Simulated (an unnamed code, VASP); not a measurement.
# SnS2 (Berndtite-2T): VASP beside the unnamed code

One calculation is typed for both programs; each brings its own data sets and cutoff. How far apart do they land?

Program: the unnamed code. Level of theory: plane waves, with VASP 6.6.1 beside it; band structure at HSE06 and band structure at HSEsol. Results are calculated unless marked as measured.

The database entry behind the starting cell differs from later determinations by our own check (c about 0.5 % short), so it need not match the best structure at ambient conditions.

## Step 1: Set-up

It takes space group P-3m1 (No. 164, trigonal). Conventional cell: a = 3.639 Å, b = 3.639 Å, c = 5.868 Å, α = 90.00°, β = 90.00°, γ = 120.00°. Sn has 6 S at 2.56 Å nearest. Nearest to S lie 3 Sn at 2.56 Å. Farther neighbours and most contacts between anions are not listed.

## Step 2: unnamed code: band structure, HSE06

The unnamed code runs on its default PAW (the set named soft_2) files.

The same path points are solved in both programs, so levels can be compared one by one.

File input.yaml:

```yaml
crystal:
  lattice:
    - [3.639, 0.0, 0.0]
    - [-1.8195, 3.1514664444, 0.0]
    - [0.0, 0.0, 5.868]
  atoms:
    - { symbol: Sn, position: [0.0, 0.0, 0.0] }
    - { symbol: S, position: [0.3333333333, 0.6666666667, 0.25] }
    - { symbol: S, position: [0.6666666667, 0.3333333333, 0.75] }
hamiltonian:
  xc: { exchange: pbe, correlation: pbe, exx: { coeff: 0.25, omega: 0.2 } }
  pseudopotentials: { kind: paw }
kpoints:
  mp_grid: { grid: [4, 4, 3] }
  band_path:
    path:
      - [0.0, 0.0, 0.0]
      - [0.4, 0.0, 0.0]
      - [0.4, 0.2, 0.0]
      - [0.2, 0.2, 0.0]
      - [0.06667, 0.06667, 0.0]
      - [0.0, 0.0, 0.1]
      - [0.0, 0.0, 0.5]
      - [0.4, 0.0, 0.5]
      - [0.4, 0.2, 0.5]
      - [0.2, 0.2, 0.5]
      - [0.5, 0.0, 0.4]
      - [0.5, 0.0, 0.3]
      - [0.33333, 0.33333, 0.0]
      - [0.33333, 0.33333, 0.5]
    npoints: 1
scf:
  occupations: { method: gaussian, width: 0.02 }
  n_extra_bands: 7
output:
  forces: true
  stress: true
  eigenvalues: true
  write_density: true
  write_potential: true
  elf: true
  volumetric_format: npy
```

Launch:

```
$ dft run input.yaml --threads 4 --pin off --max-ram 9216MiB --backend cpu --events-out ev --progress --plain --runs-dir out
```

Numbers of over 12 decimals in the logs are rounded to 6 here.

Log:

```text
Warning: output.stress: scf.convergence.dr2_threshold = 1e-7 eV (the SCF's general default) is looser than the 3e-10 eV advised for a printed stress (1e-10 eV for each atom of the cell: 3). What an SCF threshold leaves in a stress goes as its square root, and in the free energy as the threshold itself, and one threshold admits the most on a small cell: [figures from the program's tests cut] Set scf.convergence.dr2_threshold to 3e-10 eV or tighter. The threshold is an SCF's pass mark: one that does not reach it within its budget of iterations ends unconverged, or closes short of it on a stop that the run arms, and scf.convergence.dr2_threshold's page says what that costs each kind of run
Warning: output.stress: scf.exx.energy_threshold = 1e-6 eV is looser than the 3e-8 eV advised for a stress under a hybrid functional (1e-8 eV for each atom of the cell: 3). Every SCF of the exchange loop can meet its threshold on dr2 while the loop round them stops early: no threshold on dr2 bounds what that leaves in the stress. Set scf.exx.energy_threshold to 3e-8 eV or tighter. The threshold is the loop's pass mark: a loop that does not reach it within its budget of cycles ends unconverged, and scf.exx.energy_threshold's page has the law
scf.n_extra_bands = 7 over 13 filled bands (N_el = 26.0): the run solves 20 bands
Engine: dft, aarch64-unknown-linux-gnu
Pseudopotentials: kind: paw
Pseudopotential: Sn, paw, valence charge 14, recommended cutoff 420 eV (normal), Sn.paw
Pseudopotential: S, paw, valence charge 6, recommended cutoff 420 eV (normal), S.paw
Functional definition: unnamed
  parameter a_1 = 0.25
  parameter omega_1 = 0.2/angstrom
  exchange = pbe_x + (-a_1)*pbe_x_sr(omega_1) + a_1*exact_x_sr(omega_1)
  correlation = pbe_c
Crystal: 3 atoms, lattice volume = 67.295 Å³
Basis set: ecut = 420 eV, 1315 PW (Γ), exchange–correlation on 50×50×80 points (8 copies of the dense FFT grid, shifted against one another)
Bands: 20, of which v1, the nominal top of the filled ones, is band 13 counted from 1 (12 counted from 0)
Symmetry: 12 space group operations
Space group: P-3m1 (ITA 164), of the structure as read, at distance tolerance 4.1e-5 Å
k-points: 9 of 48
Non-local potential: Sn, projectors of the file, l = 0: 2, l = 1: 2, l = 2: 2, l = 3: 2
Non-local potential: S, projectors of the file, l = 0: 2, l = 1: 2, l = 2: 2
PAW form: soft (Blöchl's): semilocal exchange-correlation on the pseudo side does not see the compensation charge
PAW frozen core: Sn, regenerated for the run's functional, and the local potential with it (the file was generated under x = pbe(κ = 0.804, μ = 0.219515), c = pbe(β = 0.066725))
PAW frozen core: S, regenerated for the run's functional, and the local potential with it (the file was generated under x = pbe(κ = 0.804, μ = 0.219515), c = pbe(β = 0.066725))
PAW one-centre angular grid: Sn, 590 points (default); XC on 64 Gauss nodes
PAW one-centre angular grid: S, 110 points (default); XC on 64 Gauss nodes
Initial density: superposition of atomic densities (neutral atoms: chi_scale 0, normalization atom), corrected by the library's trained network
Initial wavefunctions: pseudopotential atomic-orbital guess
Functional: x = pbe(κ = 0.804, μ = 0.219515), c = pbe(β = 0.066725), warm-up for x = pbe(κ = 0.804, μ = 0.219515) + 0.25 (exact − pbe) at short range (hse, ω = 0.2 Å⁻¹), c = pbe(β = 0.066725)
SCF iter   1: F=—  HF=-7829.319006 eV  |F-HF|=—  |Δ(HF+E_count)|=         —  Δρ=1.33e-3  dr2=1.21e-3  ethr=1.77e-3  ⟨swp⟩=13.8  Hψ=955  notcnv=0
preconditioner: auto → none  [insulator: Δε(μ)=1.424 eV  Ē_g=17.800 eV  σ=0.020 eV  W_gap=1.00  n_scr=22 (ndim 8)  ℏωp=23.1 eV  f_vac=0.022  D(μ)=0.00/eV (n_scr^D=0)]
SCF iter   2: F=—  HF=-7829.319351 eV  |F-HF|=—  |Δ(HF+E_count)|=   3.45e-4  Δρ=7.44e-4  dr2=2.96e-4  ethr=4.64e-6  ⟨swp⟩=5.1  Hψ=594  notcnv=0  defer=5
SCF iter   3: F=-7829.319469 eV  HF=-7829.319472 eV  |F-HF|=3.16e-6  |Δ(HF+E_count)|=   1.21e-4  Δρ=3.96e-4  dr2=1.12e-4  ethr=1.14e-6  ⟨swp⟩=3.3  Hψ=360  notcnv=0  defer=1
SCF 1 stopped early in 3 iterations: F = -7829.319469 eV  dr2 = 1.12e-4
  greatest PAW one-centre occupation: 0.993 electrons in one spin orbital (limit 2), on the Sn atom at site 0 (counted from 0), in its partial waves of l = 2
Initial density: handed on by an earlier stage of this run
Initial wavefunctions: those handed on with the density
Functional: x = pbe(κ = 0.804, μ = 0.219515) + 0.25 (exact − pbe) at short range (hse, ω = 0.2 Å⁻¹), c = pbe(β = 0.066725)
Exchange kernel: α = 0.2500, screened, ω = 0.2000 Å⁻¹, Wigner–Seitz truncation, v(0) = 1099.8622 eV·Å³, q-mesh 4×4×3, nearest image of the exchange supercell L = 14.56 Å, pair-density grid 15×15×25, without the augmentation charges, whose exchange is taken in its separable form by FFT convolution over the k-point mesh (sized by the pseudopotential files, 24×24×40 at the most), smooth part of the exact exchange by density-matrix convolution
Frozen-core exchange: fock
SCF iter   1: F=—  HF=-7834.584859 eV  |F-HF|=—  |Δ(HF+E_count)|=         —  Δρ=6.26e-3  dr2=1.77e-2  ethr=4.31e-6  ⟨swp⟩=7.0  Hψ=883  notcnv=0
preconditioner: auto → none  [insulator: Δε(μ)=2.314 eV  Ē_g=19.943 eV  σ=0.020 eV  W_gap=1.00  n_scr=22 (ndim 8)  ℏωp=23.1 eV  f_vac=0.023  D(μ)=0.00/eV (n_scr^D=0)]
SCF iter   2: F=—  HF=-7834.580603 eV  |F-HF|=—  |Δ(HF+E_count)|=   4.26e-3  Δρ=2.75e-3  dr2=4.80e-3  ethr=4.31e-6  ⟨swp⟩=4.0  Hψ=581  notcnv=0
SCF iter   3: F=—  HF=-7834.580073 eV  |F-HF|=—  |Δ(HF+E_count)|=   5.30e-4  Δρ=1.03e-3  dr2=2.73e-3  ethr=4.31e-6  ⟨swp⟩=4.0  Hψ=546  notcnv=0
SCF iter   4: F=—  HF=-7834.588328 eV  |F-HF|=—  |Δ(HF+E_count)|=   8.26e-3  Δρ=8.75e-4  dr2=4.49e-4  ethr=4.31e-6  ⟨swp⟩=4.0  Hψ=559  notcnv=0
iter 5 solved again at ethr=1.23e-8 eV; its pass at ethr=1.48e-6 eV (dr2=3.21e-6 eV) is discarded
SCF iter   5: F=—  HF=-7834.588221 eV  |F-HF|=—  |Δ(HF+E_count)|=   1.07e-4  Δρ=9.30e-5  dr2=2.20e-5  ethr=1.23e-8  ⟨swp⟩=4.0  Hψ=765  notcnv=0
SCF iter   6: F=—  HF=-7834.588397 eV  |F-HF|=—  |Δ(HF+E_count)|=   1.76e-4  Δρ=1.37e-4  dr2=2.17e-5  ethr=1.23e-8  ⟨swp⟩=5.0  Hψ=557  notcnv=0
SCF iter   7: F=-7834.588391 eV  HF=-7834.588390 eV  |F-HF|=4.69e-8  |Δ(HF+E_count)|=   6.16e-6  Δρ=1.78e-5  dr2=4.18e-7  ethr=1.23e-8  ⟨swp⟩=4.0  Hψ=383  notcnv=0
SCF 2 stopped early in 7 iterations: F = -7834.588391 eV  dr2 = 4.18e-7
  Residual-converged pass: ⟨swp⟩=3.9  Hψ=435  notcnv=0  max |occ|·‖R‖ = 6.2e-6 eV (tolerance 6.7e-6 eV)  dr2=4.17e-7  dr2_onsite=5.35e-9  max |Δocc| = 0.0e0
hybrid outer 1: dexx = +9.842e-3 eV, tail = 3.91e-5 eV
Exchange kernel: α = 0.2500, screened, ω = 0.2000 Å⁻¹, Wigner–Seitz truncation, v(0) = 1099.8622 eV·Å³, q-mesh 4×4×3, nearest image of the exchange supercell L = 14.56 Å, pair-density grid 15×15×25, without the augmentation charges, whose exchange is taken in its separable form by FFT convolution over the k-point mesh (sized by the pseudopotential files, 24×24×40 at the most), smooth part of the exact exchange by density-matrix convolution
Frozen-core exchange: fock
SCF iter   1: F=—  HF=-7834.588222 eV  |F-HF|=—  |Δ(HF+E_count)|=         —  Δρ=1.82e-5  dr2=1.71e-7  ethr=7.52e-7  ⟨swp⟩=4.1  Hψ=413  notcnv=0
preconditioner: auto → none  [insulator: Δε(μ)=2.341 eV  Ē_g=19.986 eV  σ=0.020 eV  W_gap=1.00  n_scr=22 (ndim 8)  ℏωp=23.1 eV  f_vac=0.024  D(μ)=0.00/eV (n_scr^D=0)]
SCF iter   2: F=—  HF=-7834.588223 eV  |F-HF|=—  |Δ(HF+E_count)|=   5.13e-7  Δρ=1.32e-5  dr2=7.83e-8  ethr=5.62e-10  ⟨swp⟩=4.4  Hψ=551  notcnv=0
SCF iter   3: F=—  HF=-7834.588223 eV  |F-HF|=—  |Δ(HF+E_count)|=   1.35e-8  Δρ=5.89e-6  dr2=7.95e-9  ethr=2.86e-10  ⟨swp⟩=2.6  Hψ=312  notcnv=0
SCF iter   4: F=-7834.588223 eV  HF=-7834.588223 eV  |F-HF|=9.80e-10  |Δ(HF+E_count)|=   1.68e-8  Δρ=1.33e-6  dr2=1.17e-9  ethr=2.60e-11  ⟨swp⟩=4.4  Hψ=504  notcnv=0  defer=2
SCF 3 converged in 4 iterations: F = -7834.588223 eV  dr2 = 1.17e-9
  Residual-converged pass: ⟨swp⟩=3.3  Hψ=386  notcnv=0  max |occ|·‖R‖ = 5.1e-7 eV (tolerance 5.4e-7 eV)  dr2=1.18e-9  dr2_onsite=1.70e-10  max |Δocc| = 0.0e0
hybrid outer 2: dexx = +2.221e-7 eV, tail = 6.89e-9 eV, Δε = 3.85e-3 eV (about 1.02e-4 eV left of the loop's levels), ΔF = 2.81e-3 eV/Å (tail 4.06e-4)
NSCF: frozen V_eff on 14 k-points
hybrid SCF converged: 2 outer / 11 inner (+3 warm-up), last move |dexx| = 2.22e-7 eV, tail = 6.89e-9 eV
Stability not checked: this state was not tested for a lower state beside it, because the functional holds exact exchange (a hybrid, or Hartree-Fock), whose exchange loop this test does not read (fock_operator; see scf.lower_state_search)
Free energy (F): -7834.588222 eV
Frozen-core exchange: fock
Harris-Foulkes:  -7834.588222 eV  (|F-HF|=9.80e-10)
Internal energy: -7834.588222 eV  (E = F + TS)
E sigma→0 (E₀):  -7834.588222 eV
Fermi energy:    7.183098 eV
--- Per-component energies (eV) ---
  E_band       = -159.220682
  E_kinetic    = 400.497235
  E_local      = -1576.209759  (includes V_loc(G=0)·N_el)
  E_nonlocal   = 26.082852
  E_hartree    = 839.527063
  E_xc         = -454.306568
  E_vxc        = -215.515256  (∫ρ·V_xc dr)
  E_exx        = -59.619518  (= α·E_x^exact, valence–valence)
  E_paw        = -5410.974759  (= ΣΔE_a)
  E_vpaw       = -353.892078  (= ΣTr[D̂ρ^β])
  E_aug_tail   = 0.000002  (compensation charges beyond the density's cutoff)
  E_ewald      = -1599.657904
  E_core_change = 0.073133  (= ΣΔE_core)
  E_smearing   = -0.000000  (= −TS)
  E_closure    = -0.000000  (closes the sum)
  Σ components = -7834.588222   (vs F -7834.588222, Δ=-9.09e-13)
--- Forces (eV/Å), atoms counted from 1 ---
  atom   1  Sn     0.00000000     0.00000000     0.00000000
  atom   2  S      0.00000000     0.00000000    -0.28164359
  atom   3  S     -0.00000000    -0.00000000     0.28164359
  max |Σ_I F_I| component: 5.55e-17 eV/Å
--- Stress (GPa, compression-positive) ---
        1.738200       0.000000       0.000000
        0.000000       1.738200      -0.000000
        0.000000      -0.000000       0.468098
  P = ⅓ Tr σ = 1.3148 GPa (13.148 kbar)
--- Band table (eV; the first three rows and the last of 9) ---
  k-point 0: bands = [... 9 lower, 5.3347, 5.6645, 5.6645, 6.0128, 8.9952, 10.6622, 12.6035, 12.6035, ... 3 higher]
  k-point 1: bands = [... 9 lower, 5.2575, 5.2575, 5.7803, 5.7803, 9.9578, 10.7365, 12.3818, 12.3818, ... 3 higher]
  k-point 2: bands = [... 9 lower, 3.6905, 3.9961, 5.8127, 5.9044, 9.6360, 11.8123, 13.4146, 13.5001, ... 3 higher]
  k-point 8: bands = [... 9 lower, 2.2327, 3.1174, 4.8561, 5.6943, 9.7815, 12.4185, 13.4601, 14.3080, ... 3 higher]
```

Wall time 28 s (4 threads of Arm Neoverse V1, shared host); peak memory 0.76 GiB; 1.7 min of CPU time.

## Step 3: VASP: band structure, HSE06

The same cell, functional, mesh and smearing now go to VASP, with its own data sets and cutoff.

Lines of VASP's logs that name or quote its potential files are left out.

The run reads the wave functions of an earlier VASP run, which isn't shown here.

File INCAR:

```
SYSTEM = SnS2
PREC = Accurate
ENCUT = 400
EDIFF = 1E-06
NELM = 100
ISMEAR = 0
SIGMA = 0.02
LREAL = .FALSE.
ALGO = Normal
LHFCALC = .TRUE.
AEXX = 0.25
GGA = PE
HFSCREEN = 0.2
LASPH = .TRUE.
NBANDS = 19
PRECFOCK = Fast
LORBIT = 11
LWAVE = .FALSE.
LCHARG = .FALSE.
KPAR = 4
```

File POSCAR:

```
SnS2
1.0
    3.6390000000      0.0000000000      0.0000000000
   -1.8195000000      3.1514664444      0.0000000000
    0.0000000000      0.0000000000      5.8680000000
Sn S
1 2
Direct
    0.0000000000      0.0000000000      0.0000000000
    0.3333333333      0.6666666667      0.2500000000
    0.6666666667      0.3333333333      0.7500000000
```

File KPOINTS:

```
Automatic mesh
0
Gamma
4 4 3
0 0 0
```

File KPOINTS_OPT:

```
Line mode
6
Line-mode
Reciprocal
  0.00000000   0.00000000   0.00000000 GAMMA
  0.50000000   0.00000000   0.00000000 M

  0.50000000   0.00000000   0.00000000 M
  0.33333333   0.33333333   0.00000000 K

  0.33333333   0.33333333   0.00000000 K
  0.00000000   0.00000000   0.00000000 GAMMA

  0.00000000   0.00000000   0.00000000 GAMMA
  0.00000000   0.00000000   0.50000000 A

  0.00000000   0.00000000   0.50000000 A
  0.50000000   0.00000000   0.50000000 L

  0.50000000   0.00000000   0.50000000 L
  0.33333333   0.33333333   0.50000000 H

  0.33333333   0.33333333   0.50000000 H
  0.00000000   0.00000000   0.50000000 A

  0.50000000   0.00000000   0.50000000 L
  0.50000000   0.00000000   0.00000000 M

  0.33333333   0.33333333   0.00000000 K
  0.33333333   0.33333333   0.50000000 H
```

The projector-augmented-wave data sets are Sn_d and S (PBE family, release 64).

Launch:

```
$ mpirun -np 4 vasp_std
```

Log:

```text
[banner, memory and clock lines left out]
running    4 mpi-ranks, on    1 nodes
 distrk:  each k-point on    1 cores,    4 groups
 distr:  one band on    1 cores,    1 groups

 POSCAR found type information on POSCAR SnS
 POSCAR found :  2 types and       3 ions
 LDA part: xc-table for (Slater+PW92), standard interpolation
 found WAVECAR, reading the header
 POSCAR, INCAR and KPOINTS ok, starting setup
 FFT: planning ... GRIDC
 FFT: planning ... GRID_SOFT
 FFT: planning ... GRID
 reading WAVECAR
 the WAVECAR file was read successfully
 initial charge from wavefunction
 entering main loop
       N       E                     dE             d eps       ncg     rms          rms(c)
DAV:   1    -0.161537380295E+02   -0.16154E+02   -0.50215E-01   379   0.605E+00    0.158E+00
DAV:   2    -0.161627481669E+02   -0.90101E-02   -0.41147E-02   371   0.123E+00    0.103E+00
DAV:   3    -0.161620120149E+02    0.73615E-03   -0.28969E-03   528   0.385E-01    0.656E-01
DAV:   4    -0.161617767627E+02    0.23525E-03   -0.36950E-04   422   0.145E-01    0.376E-01
DAV:   5    -0.161616919260E+02    0.84837E-04   -0.64492E-05   396   0.727E-02    0.213E-01
DAV:   6    -0.161616633570E+02    0.28569E-04   -0.26960E-05   384   0.430E-02    0.118E-01
DAV:   7    -0.161616553937E+02    0.79633E-05   -0.78078E-06   413   0.219E-02    0.687E-02
DAV:   8    -0.161616528794E+02    0.25144E-05   -0.15115E-06   282   0.109E-02    0.411E-02
DAV:   9    -0.161616522847E+02    0.59467E-06   -0.67397E-07   201   0.784E-03
   1 F= -.16161652E+02 E0= -.16161652E+02  d E =-.850929E-33
 Start KPOINTS_OPT (optional k-point list driver)
k-point batch [1-9\54]
       N       E                     dE             ncg
DAV:   1     0.373046604255E+03   -0.42116E+04      351
DAV:   2    -0.156985262748E+04   -0.19429E+04      369
DAV:   3    -0.182749040170E+04   -0.25764E+03      399
DAV:   4    -0.184572277380E+04   -0.18232E+02      405
DAV:   5    -0.184616034141E+04   -0.43757E+00      499
DAV:   6    -0.184616650896E+04   -0.61675E-02      460
DAV:   7    -0.184616660040E+04   -0.91448E-04      521
DAV:   8    -0.184616660122E+04   -0.82086E-06      382
[...]
k-point batch [46-54\54]
       N       E                     dE             ncg
DAV:   1     0.139111194149E+03   -0.72610E+04      356
DAV:   2    -0.169234957163E+04   -0.18315E+04      375
DAV:   3    -0.190090044016E+04   -0.20855E+03      391
DAV:   4    -0.190990878944E+04   -0.90083E+01      443
DAV:   5    -0.191015444801E+04   -0.24566E+00      529
DAV:   6    -0.191015776887E+04   -0.33209E-02      484
DAV:   7    -0.191015781066E+04   -0.41789E-04      540
DAV:   8    -0.191015781104E+04   -0.38295E-06      369
```

Hardware: 4 MPI ranks of AMD EPYC 7R43 (Zen 3), shared host.

Parts of OUTCAR (step 3):

```text
ion  position               nearest neighbor table
   1  0.000  0.000  0.000-   2 2.56   3 2.56   3 2.56   2 2.56   3 2.56   2 2.56
   2  0.333  0.667  0.250-   1 2.56   1 2.56   1 2.56
   3  0.667  0.333  0.750-   1 2.56   1 2.56   1 2.56

  LATTYP: Found a hexagonal cell.
 ALAT       =     3.6390000000
 C/A-ratio  =     1.6125309151

 Subroutine GETGRP returns: Found 12 space group operations
 (whereof 12 operations were pure point group operations)

The static configuration has the point symmetry D_3d.

 Found      9 irreducible k-points:

   k-points           NKPTS =      9   k-points in BZ     NKDIM =     48   number of bands    NBANDS=     19

   dimension x,y,z NGX =    24 NGY =   24 NGZ =   40
   dimension x,y,z NGXF=    48 NGYF=   48 NGZF=   80

   ENCUT  =  400.0 eV  29.40 Ry    5.42 a.u.   5.93  5.93  9.57*2*pi/ulx,y,z

   NELECT =      26.0000    total number of electrons

 k-points in reciprocal lattice and weights: Automatic mesh
   0.00000000  0.00000000  0.00000000       0.021
   0.25000000  0.00000000  0.00000000       0.125
   0.50000000  0.00000000  0.00000000       0.062
   0.25000000  0.25000000  0.00000000       0.125
   0.00000000  0.00000000  0.33333333       0.042
   0.25000000  0.00000000  0.33333333       0.125
   0.00000000  0.25000000  0.33333333       0.125
   0.50000000  0.00000000  0.33333333       0.125
   0.25000000  0.25000000  0.33333333       0.250

  exchange ACFDT corr.  =         0.00000000  see jH, gK, PRB 81, 115126

 average (electrostatic) potential at core
       1 -95.7926       2 -82.0806       3 -82.0806

 E-fermi :   4.3159

 k-point     1 :       0.0000    0.0000    0.0000
  band No.  band energies     occupation
    ...
      9       3.4897      2.00000
     10       3.4897      2.00000
     11       3.8162      2.00000
     12       3.8162      2.00000
     13       4.1512      2.00000
     14       7.1687      0.00000
     15       8.8270      0.00000
     16      10.7637      0.00000
     17      10.7638      0.00000
     18      14.2862      0.00000
    ...

 k-point     2 :       0.2500    0.0000    0.0000
  band No.  band energies     occupation
    ...
      9       0.3912      2.00000
     10       1.8445      2.00000
     11       2.1513      2.00000
     12       3.9532      2.00000
     13       4.0563      2.00000
     14       7.7881      0.00000
     15       9.9810      0.00000
     16      11.5716      0.00000
     17      11.6570      0.00000
     18      12.5311      0.00000
    ...

 k-point     3 :       0.5000    0.0000    0.0000
  band No.  band energies     occupation
    ...
      9      -0.6128      2.00000
     10       1.1416      2.00000
     11       1.3895      2.00000
     12       3.0780      2.00000
     13       3.8919      2.00000
     14       6.7653      0.00000
     15       9.7051      0.00000
     16      11.1113      0.00000
     17      11.4944      0.00000
     18      13.1422      0.00000
    ...

  energy-cutoff  :      400.00
  volume of cell :       67.30
      direct lattice vectors                 reciprocal lattice vectors
     3.639000000  0.000000000  0.000000000     0.274800769  0.158656298  0.000000000
    -1.819500000  3.151466444  0.000000000     0.000000000  0.317312596  0.000000000
     0.000000000  0.000000000  5.868000000     0.000000000  0.000000000  0.170415815

 POSITION                                       TOTAL-FORCE (eV/Angst)
 -----------------------------------------------------------------------------------
      0.00000      0.00000      0.00000         0.000000     -0.000000      0.000000
     -0.00000      2.10098      1.46700         0.000000     -0.000000     -0.292877
      1.81950      1.05049      4.40100        -0.000000      0.000000      0.292877
 -----------------------------------------------------------------------------------
    total drift:                                0.000000      0.000001      0.000002

  FREE ENERGIE OF THE ION-ELECTRON SYSTEM (eV)
  ---------------------------------------------------
  free  energy   TOTEN  =       -16.1616522847 eV

  energy  without entropy=      -16.1616522847  energy(sigma->0) =      -16.16165228

 total charge
# of ion       s       p       d       tot
------------------------------------------
    1        0.994   1.067  10.167  12.229
    2        1.356   2.366   0.000   3.723
    3        1.356   2.366   0.000   3.723
--------------------------------------------------
tot          3.707   5.800  10.167  19.674

[... 3 further parts left out ...]
```

Spin-orbit coupling is off here; with elements this heavy it splits and shifts levels by tenths of an eV or more.

(Continued in part 2 of 2.)

[Lines on the potential files, build, host, timing and source positions are cut from VASP's logs without a mark.]

[Logs are printed without paths, hosts, clocks, repeated set-up lines and the standing remarks that a program may print on its own settings, such as how far it seeks lower states.]

[Hosts, paths, dates, database ids (printed as entryN), source tags and the programs' standing remarks are cut or masked in the printed files.]
